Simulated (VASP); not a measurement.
MnPt, 2 atoms in the cell. Symmetry: P4/mmm, No. 123, tetragonal system. The conventional cell has a = 2.830 Å, b = 2.830 Å, c = 3.660 Å, α = 90.00°, β = 90.00°, γ = 90.00°. Pt (site symmetry 4/mmm) has 8 Mn at 2.71 Å and 4 Pt at 2.83 Å as nearest neighbours. Around Mn (site symmetry 4/mmm) lie 8 Pt at 2.71 Å and 4 Mn at 2.83 Å. 

- Program: VASP 6.6.1
- Task: relaxation of cell and atoms
- Functional: PBE
- Dispersion: D3(BJ)
- Potentials or basis: VASP PAW PBE potentials, release 64 (Pt, Mn_pv)
- Cutoff: 600 eV
- k mesh: 9 × 9 × 7
- Occupations: fermi-dirac, width 0.05 eV
- Spin: collinear spin, ferromagnetic start
- Starting moments: [0.0, 4.0] μB
- Further INCAR settings: ALGO = Normal; EDIFF = 1e-06; IBRION = 2; EDIFFG = -0.01; NSW = 40; ISIF = 3

Potentials or basis: VASP PAW PBE potentials, release 64 (Pt, Mn_pv).

Command:

```bash
$ cat potpaw_PBE.64/Pt/POTCAR potpaw_PBE.64/Mn_pv/POTCAR > POTCAR
$ mpirun -np 1 vasp_std > vasp.out
```

Hardware: 1 thread of Intel(R) Xeon(R) Platinum 8375C CPU @ 2.90GHz (Ice Lake) (shared host).

Task: Estimate the wall time of this run.

Result: It took 5.5 min on 1 thread of Intel(R) Xeon(R) Platinum 8375C CPU @ 2.90GHz (Ice Lake) (shared host), peak memory 0.22 GiB. Counts: scf iterations 82, k points 60, ion steps 10.
